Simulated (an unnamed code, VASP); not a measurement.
# Cross-check of Se between VASP and the unnamed code

Wanted: the spread between two codes on one cell, functional and k mesh. The cell is taken from a series of VASP runs on this material, whose earlier steps may have relaxed, scaled or displaced it; both programs get it as it stands.

Calculated with the unnamed code; plane waves, with VASP 6.6.1 beside it; band structure at HSE06.

## (1) Starting point

Symmetry: P3_221, No. 154, trigonal system. The conventional cell has a = 4.355 Å, b = 4.355 Å, c = 4.949 Å, α = 90.00°, β = 90.00°, γ = 120.00°. Se has 2 Se at 2.41 Å nearest.

## (2) the unnamed code: band structure, HSE06

The unnamed code runs on its default PAW (the set named soft_2) files.

Levels along a path test the potential and the projectors away from the mesh points.

input.yaml

```yaml
crystal:
  lattice:
    - [4.355170062, 0.0, 0.0]
    - [-2.177585031, 3.771687911, 0.0]
    - [0.0, 0.0, 4.94945]
  atoms:
    - { symbol: Se, position: [0.2329604053, 0.0, 0.166666667] }
    - { symbol: Se, position: [0.0, 0.2329604053, 0.833333333] }
    - { symbol: Se, position: [0.7670395947, 0.7670395947, 0.5] }
hamiltonian:
  xc: { exchange: pbe, correlation: pbe, exx: { coeff: 0.25, omega: 0.2 } }
  pseudopotentials: { kind: paw }
kpoints:
  mp_grid: { grid: [4, 4, 4] }
  band_path:
    path:
      - [0.0, 0.0, 0.0]
      - [0.42857, 0.0, 0.0]
      - [0.40476, 0.19048, 0.0]
      - [0.19048, 0.19048, 0.0]
      - [0.0, 0.0, 0.07143]
      - [0.0, 0.0, 0.42857]
      - [0.0, 0.0, 0.5]
      - [0.42857, 0.0, 0.5]
      - [0.5, 0.0, 0.5]
      - [0.38095, 0.2381, 0.5]
      - [0.19048, 0.19048, 0.5]
      - [0.5, 0.0, 0.35714]
      - [0.33333, 0.33333, 0.0]
      - [0.33333, 0.33333, 0.5]
    npoints: 1
scf:
  occupations: { method: gaussian, width: 0.02 }
  n_extra_bands: 7
output:
  forces: true
  stress: true
  eigenvalues: true
```

Command:

```bash
$ dft run input.yaml --threads 4 --pin off --max-ram 9216MiB --backend cpu --events-out ev --progress --plain --runs-dir out
```

Numbers of over 12 decimals in the logs are rounded to 6 here.

Log:

```text
Warning: output.stress: scf.convergence.dr2_threshold = 1e-7 eV (the SCF's general default) is looser than the 3e-10 eV advised for a printed stress (1e-10 eV for each atom of the cell: 3). What an SCF threshold leaves in a stress goes as its square root, and in the free energy as the threshold itself, and one threshold admits the most on a small cell: [figures from the program's tests cut] Set scf.convergence.dr2_threshold to 3e-10 eV or tighter. The threshold is an SCF's pass mark: one that does not reach it within its budget of iterations ends unconverged, or closes short of it on a stop that the run arms, and scf.convergence.dr2_threshold's page says what that costs each kind of run
Warning: output.stress: scf.exx.energy_threshold = 1e-6 eV is looser than the 3e-8 eV advised for a stress under a hybrid functional (1e-8 eV for each atom of the cell: 3). Every SCF of the exchange loop can meet its threshold on dr2 while the loop round them stops early: no threshold on dr2 bounds what that leaves in the stress. Set scf.exx.energy_threshold to 3e-8 eV or tighter. The threshold is the loop's pass mark: a loop that does not reach it within its budget of cycles ends unconverged, and scf.exx.energy_threshold's page has the law
scf.n_extra_bands = 7 over 24 filled bands (N_el = 48.0): the run solves 31 bands
Engine: dft, x86_64-unknown-linux-gnu
Pseudopotentials: kind: paw
Pseudopotential: Se, paw, valence charge 16, recommended cutoff 420 eV (normal), Se.paw
Functional definition: unnamed
  parameter a_1 = 0.25
  parameter omega_1 = 0.2/angstrom
  exchange = pbe_x + (-a_1)*pbe_x_sr(omega_1) + a_1*exact_x_sr(omega_1)
  correlation = pbe_c
Crystal: 3 atoms, lattice volume = 81.301 Å³
Basis set: ecut = 420 eV, 1583 PW (Γ), exchange–correlation on 60×60×72 points (8 copies of the dense FFT grid, shifted against one another)
Bands: 31, of which v1, the nominal top of the filled ones, is band 24 counted from 1 (23 counted from 0)
Symmetry: 6 space group operations
Space group: P3221 (ITA 154), of the structure as read, at distance tolerance 4.3e-5 Å
k-points: 13 of 64 (time reversal used)
Non-local potential: Se, projectors of the file, l = 0: 2, l = 1: 2, l = 2: 3, l = 3: 1
PAW form: soft (Blöchl's): semilocal exchange-correlation on the pseudo side does not see the compensation charge
PAW frozen core: Se, regenerated for the run's functional, and the local potential with it (the file was generated under x = pbe(κ = 0.804, μ = 0.219515), c = pbe(β = 0.066725))
PAW one-centre angular grid: Se, 590 points (default); XC on 64 Gauss nodes
Initial density: superposition of atomic densities (neutral atoms: chi_scale 0, normalization atom), corrected by the library's trained network
Initial wavefunctions: pseudopotential atomic-orbital guess
Functional: x = pbe(κ = 0.804, μ = 0.219515), c = pbe(β = 0.066725), warm-up for x = pbe(κ = 0.804, μ = 0.219515) + 0.25 (exact − pbe) at short range (hse, ω = 0.2 Å⁻¹), c = pbe(β = 0.066725)
SCF iter   1: F=—  HF=-16407.210797 eV  |F-HF|=—  |Δ(HF+E_count)|=         —  Δρ=1.42e-3  dr2=1.16e-3  ethr=1.77e-3  ⟨swp⟩=7.9  Hψ=1644  notcnv=0
preconditioner: auto → none  [insulator: Δε(μ)=0.992 eV  Ē_g=11.666 eV  σ=0.020 eV  W_gap=1.00  n_scr=20 (ndim 8)  ℏωp=17.5 eV  f_vac=0.085  D(μ)=0.00/eV (n_scr^D=0)]
SCF iter   2: F=—  HF=-16407.211609 eV  |F-HF|=—  |Δ(HF+E_count)|=   8.11e-4  Δρ=6.43e-4  dr2=1.44e-4  ethr=2.41e-6  ⟨swp⟩=4.7  Hψ=1194  notcnv=0  defer=6
iter 3 solved again at ethr=2.37e-8 eV; its pass at ethr=2.99e-7 eV (dr2=1.14e-5 eV) is discarded
SCF iter   3: F=-16407.211992 eV  HF=-16407.211949 eV  |F-HF|=4.35e-5  |Δ(HF+E_count)|=   3.40e-4  Δρ=1.81e-4  dr2=1.14e-5  ethr=2.37e-8  ⟨swp⟩=2.6  Hψ=1638  notcnv=0  defer=3
SCF 1 stopped early in 3 iterations: F = -16407.211992 eV  dr2 = 1.14e-5
  greatest PAW one-centre occupation: 1.000 electrons in one spin orbital (limit 2), on the Se atom at site 2 (counted from 0), in its partial waves of l = 2
Initial density: handed on by an earlier stage of this run
Initial wavefunctions: those handed on with the density
Functional: x = pbe(κ = 0.804, μ = 0.219515) + 0.25 (exact − pbe) at short range (hse, ω = 0.2 Å⁻¹), c = pbe(β = 0.066725)
Exchange kernel: α = 0.2500, screened, ω = 0.2000 Å⁻¹, Wigner–Seitz truncation, v(0) = 1121.6375 eV·Å³, q-mesh 4×4×4, nearest image of the exchange supercell L = 17.42 Å, pair-density grid 18×18×24, without the augmentation charges, whose exchange is taken in its separable form by FFT convolution over the k-point mesh (sized by the pseudopotential files, 27×27×36 at the most), smooth part of the exact exchange by density-matrix convolution
Frozen-core exchange: fock
SCF iter   1: F=—  HF=-16411.370540 eV  |F-HF|=—  |Δ(HF+E_count)|=         —  Δρ=5.19e-3  dr2=1.16e-2  ethr=2.38e-7  ⟨swp⟩=8.5  Hψ=2033  notcnv=0
preconditioner: auto → none  [insulator: Δε(μ)=1.654 eV  Ē_g=13.102 eV  σ=0.020 eV  W_gap=1.00  n_scr=20 (ndim 8)  ℏωp=17.5 eV  f_vac=0.085  D(μ)=0.00/eV (n_scr^D=0)]
SCF iter   2: F=—  HF=-16411.356378 eV  |F-HF|=—  |Δ(HF+E_count)|=   1.42e-2  Δρ=2.30e-3  dr2=3.01e-3  ethr=2.38e-7  ⟨swp⟩=4.0  Hψ=1430  notcnv=0
SCF iter   3: F=—  HF=-16411.355639 eV  |F-HF|=—  |Δ(HF+E_count)|=   7.39e-4  Δρ=6.02e-4  dr2=2.02e-3  ethr=2.38e-7  ⟨swp⟩=3.0  Hψ=1031  notcnv=0
[...]
SCF iter   7: F=-16411.371014 eV  HF=-16411.371014 eV  |F-HF|=1.68e-8  |Δ(HF+E_count)|=   4.33e-6  Δρ=6.89e-6  dr2=2.09e-6  ethr=1.28e-8  ⟨swp⟩=4.0  Hψ=865  notcnv=0
SCF 2 stopped early in 7 iterations: F = -16411.371014 eV  dr2 = 2.09e-6
  Residual-converged pass: ⟨swp⟩=4.0  Hψ=1118  notcnv=0  max |occ|·‖R‖ = 5.9e-6 eV (tolerance 6.7e-6 eV)  dr2=2.08e-6  dr2_onsite=6.74e-9  max |Δocc| = 0.0e0
hybrid outer 1: dexx = +1.801e-2 eV, tail = 3.52e-4 eV
Exchange kernel: α = 0.2500, screened, ω = 0.2000 Å⁻¹, Wigner–Seitz truncation, v(0) = 1121.6375 eV·Å³, q-mesh 4×4×4, nearest image of the exchange supercell L = 17.42 Å, pair-density grid 18×18×24, without the augmentation charges, whose exchange is taken in its separable form by FFT convolution over the k-point mesh (sized by the pseudopotential files, 27×27×36 at the most), smooth part of the exact exchange by density-matrix convolution
Frozen-core exchange: fock
SCF iter   1: F=—  HF=-16411.371557 eV  |F-HF|=—  |Δ(HF+E_count)|=         —  Δρ=5.94e-5  dr2=1.48e-6  ethr=3.67e-6  ⟨swp⟩=2.8  Hψ=817  notcnv=0
preconditioner: auto → none  [insulator: Δε(μ)=1.716 eV  Ē_g=13.129 eV  σ=0.020 eV  W_gap=1.00  n_scr=20 (ndim 8)  ℏωp=17.5 eV  f_vac=0.087  D(μ)=0.00/eV (n_scr^D=0)]
SCF iter   2: F=—  HF=-16411.371561 eV  |F-HF|=—  |Δ(HF+E_count)|=   3.86e-6  Δρ=2.63e-5  dr2=4.63e-7  ethr=2.57e-9  ⟨swp⟩=4.0  Hψ=1415  notcnv=0
SCF iter   3: F=—  HF=-16411.371561 eV  |F-HF|=—  |Δ(HF+E_count)|=   1.84e-7  Δρ=3.65e-6  dr2=2.42e-7  ethr=4.54e-10  ⟨swp⟩=3.0  Hψ=1048  notcnv=0
SCF iter   4: F=—  HF=-16411.371562 eV  |F-HF|=—  |Δ(HF+E_count)|=   1.28e-6  Δρ=7.43e-6  dr2=3.52e-8  ethr=1.83e-11  ⟨swp⟩=4.4  Hψ=1497  notcnv=0  defer=1
SCF iter   5: F=—  HF=-16411.371562 eV  |F-HF|=—  |Δ(HF+E_count)|=   8.50e-9  Δρ=1.38e-6  dr2=4.73e-9  ethr=1.83e-11  ⟨swp⟩=3.0  Hψ=833  notcnv=0
SCF iter   6: F=—  HF=-16411.371562 eV  |F-HF|=—  |Δ(HF+E_count)|=   2.53e-8  Δρ=1.42e-6  dr2=1.61e-9  ethr=1.10e-12  ⟨swp⟩=4.2  Hψ=1239  notcnv=0  defer=2
SCF iter   7: F=-16411.371562 eV  HF=-16411.371562 eV  |F-HF|=3.64e-12  |Δ(HF+E_count)|=  6.11e-10  Δρ=1.36e-7  dr2=1.56e-10  ethr=1.10e-12  ⟨swp⟩=3.0  Hψ=1029  notcnv=0
SCF 3 converged in 7 iterations: F = -16411.371562 eV  dr2 = 1.56e-10
  Residual-converged pass: ⟨swp⟩=2.0  Hψ=707  notcnv=0  max |occ|·‖R‖ = 4.9e-7 eV (tolerance 5.4e-7 eV)  dr2=1.56e-10  dr2_onsite=7.85e-12  max |Δocc| = 0.0e0
  greatest PAW one-centre occupation: 1.000 electrons in one spin orbital (limit 2), on the Se atom at site 1 (counted from 0), in its partial waves of l = 2
hybrid outer 2: dexx = +1.843e-6 eV, tail = 9.12e-8 eV, Δε = 3.62e-3 eV (about 1.64e-4 eV left of the loop's levels), ΔF = 1.64e-2 eV/Å (tail 3.45e-3)
Exchange kernel: α = 0.2500, screened, ω = 0.2000 Å⁻¹, Wigner–Seitz truncation, v(0) = 1121.6375 eV·Å³, q-mesh 4×4×4, nearest image of the exchange supercell L = 17.42 Å, pair-density grid 18×18×24, without the augmentation charges, whose exchange is taken in its separable form by FFT convolution over the k-point mesh (sized by the pseudopotential files, 27×27×36 at the most), smooth part of the exact exchange by density-matrix convolution
Frozen-core exchange: fock
SCF iter   1: F=—  HF=-16411.371563 eV  |F-HF|=—  |Δ(HF+E_count)|=         —  Δρ=1.57e-6  dr2=1.20e-9  ethr=9.50e-10  ⟨swp⟩=7.8  Hψ=908  notcnv=0
preconditioner: auto → none  [insulator: Δε(μ)=1.717 eV  Ē_g=13.129 eV  σ=0.020 eV  W_gap=1.00  n_scr=20 (ndim 8)  ℏωp=17.5 eV  f_vac=0.087  D(μ)=0.00/eV (n_scr^D=0)]
SCF iter   2: F=-16411.371563 eV  HF=-16411.371563 eV  |F-HF|=7.28e-12  |Δ(HF+E_count)|=  8.80e-10  Δρ=3.50e-7  dr2=1.71e-10  ethr=2.21e-12  ⟨swp⟩=4.0  Hψ=1298  notcnv=0
SCF 4 converged in 2 iterations: F = -16411.371563 eV  dr2 = 1.71e-10
  Residual-converged pass: ⟨swp⟩=2.0  Hψ=550  notcnv=0  max |occ|·‖R‖ = 7.2e-7 eV (tolerance 7.5e-7 eV)  dr2=1.71e-10  dr2_onsite=3.01e-11  max |Δocc| = 0.0e0
hybrid outer 3: dexx = +9.235e-10 eV, tail = 4.36e-10 eV, Δε = 4.62e-5 eV (about 7.10e-6 eV left of the loop's levels), ΔF = 5.63e-4 eV/Å (tail 3.96e-4)
NSCF: frozen V_eff on 14 k-points
hybrid SCF converged: 3 outer / 16 inner (+3 warm-up), last move |dexx| = 9.24e-10 eV, tail = 4.36e-10 eV
Stability not checked: this state was not tested for a lower state beside it, because the functional holds exact exchange (a hybrid, or Hartree-Fock), whose exchange loop this test does not read (fock_operator; see scf.lower_state_search)
Free energy (F): -16411.371563 eV
Frozen-core exchange: fock
Harris-Foulkes:  -16411.371563 eV  (|F-HF|=7.28e-12)
Internal energy: -16411.371563 eV  (E = F + TS)
E sigma→0 (E₀):  -16411.371563 eV
Fermi energy:    7.383094 eV
--- Per-component energies (eV) ---
  E_band       = -1371.985479
  E_kinetic    = 347.882236
  E_local      = -7648.498150  (includes V_loc(G=0)·N_el)
  E_nonlocal   = -1784.645034
  E_hartree    = 3748.528548
  E_xc         = -248.921973
  E_vxc        = -233.227265  (∫ρ·V_xc dr)
  E_exx        = -204.741837  (= α·E_x^exact, valence–valence)
  E_paw        = -5591.304556  (= ΣΔE_a)
  E_vpaw       = 858.930909  (= ΣTr[D̂ρ^β])
  E_aug_tail   = -0.001793  (compensation charges beyond the density's cutoff)
  E_ewald      = -5026.455632
  E_core_change = -3.213371  (= ΣΔE_core)
  E_smearing   = -0.000000  (= −TS)
  E_closure    = 0.000000  (closes the sum)
  Σ components = -16411.371563   (vs F -16411.371563, Δ=0.00e0)
--- Forces (eV/Å), atoms counted from 1 ---
  atom   1  Se    -0.62257859     0.00000000     0.00000000
  atom   2  Se     0.31128929    -0.53916887    -0.00000000
  atom   3  Se     0.31128929     0.53916887     0.00000000
  max |Σ_I F_I| component: 2.31e-18 eV/Å
--- Stress (GPa, compression-positive) ---
       -0.736845       0.000000       0.000000
        0.000000      -0.736845       0.000000
        0.000000       0.000000      -1.215995
  P = ⅓ Tr σ = -0.8966 GPa (-8.966 kbar)
--- Band table (eV; the first three rows and the last of 13) ---
  k-point 0: bands = [... 20 lower, 2.5276, 4.1818, 4.1818, 5.8382, 9.0840, 9.0840, 9.2693, 13.6863, ... 3 higher]
  k-point 1: bands = [... 20 lower, 2.8610, 4.2276, 4.7029, 5.4256, 8.5581, 8.7067, 8.7448, 14.0658, ... 3 higher]
  k-point 2: bands = [... 20 lower, 2.9043, 4.6695, 4.6695, 5.1345, 8.2414, 8.2414, 8.4559, 13.7099, ... 3 higher]
  k-point 12: bands = [... 20 lower, 1.4289, 5.2842, 5.6793, 5.9030, 8.6622, 9.7322, 10.1247, 13.7936, ... 3 higher]
```

The job ended after 51 s (4 threads of Intel Xeon at 2.60GHz (Ice Lake), shared host; peak memory 1.1 GiB).

In the SCF lines HF is the Harris–Foulkes energy and dr2 the Hartree energy of the density residual, in eV; the loop may stop once dr2 is under the threshold and the program's other checks hold. Hψ counts applications of the Hamiltonian.

[end of part 1 of 2]

[Lines on the potential files, build, host, timing and source positions are cut from VASP's logs without a mark.]

[Logs are printed without paths, hosts, clocks, repeated set-up lines and the standing remarks that a program may print on its own settings, such as how far it seeks lower states.]

[Hosts, paths, dates, database ids (printed as entryN), source tags and the programs' standing remarks are cut or masked in the printed files.]
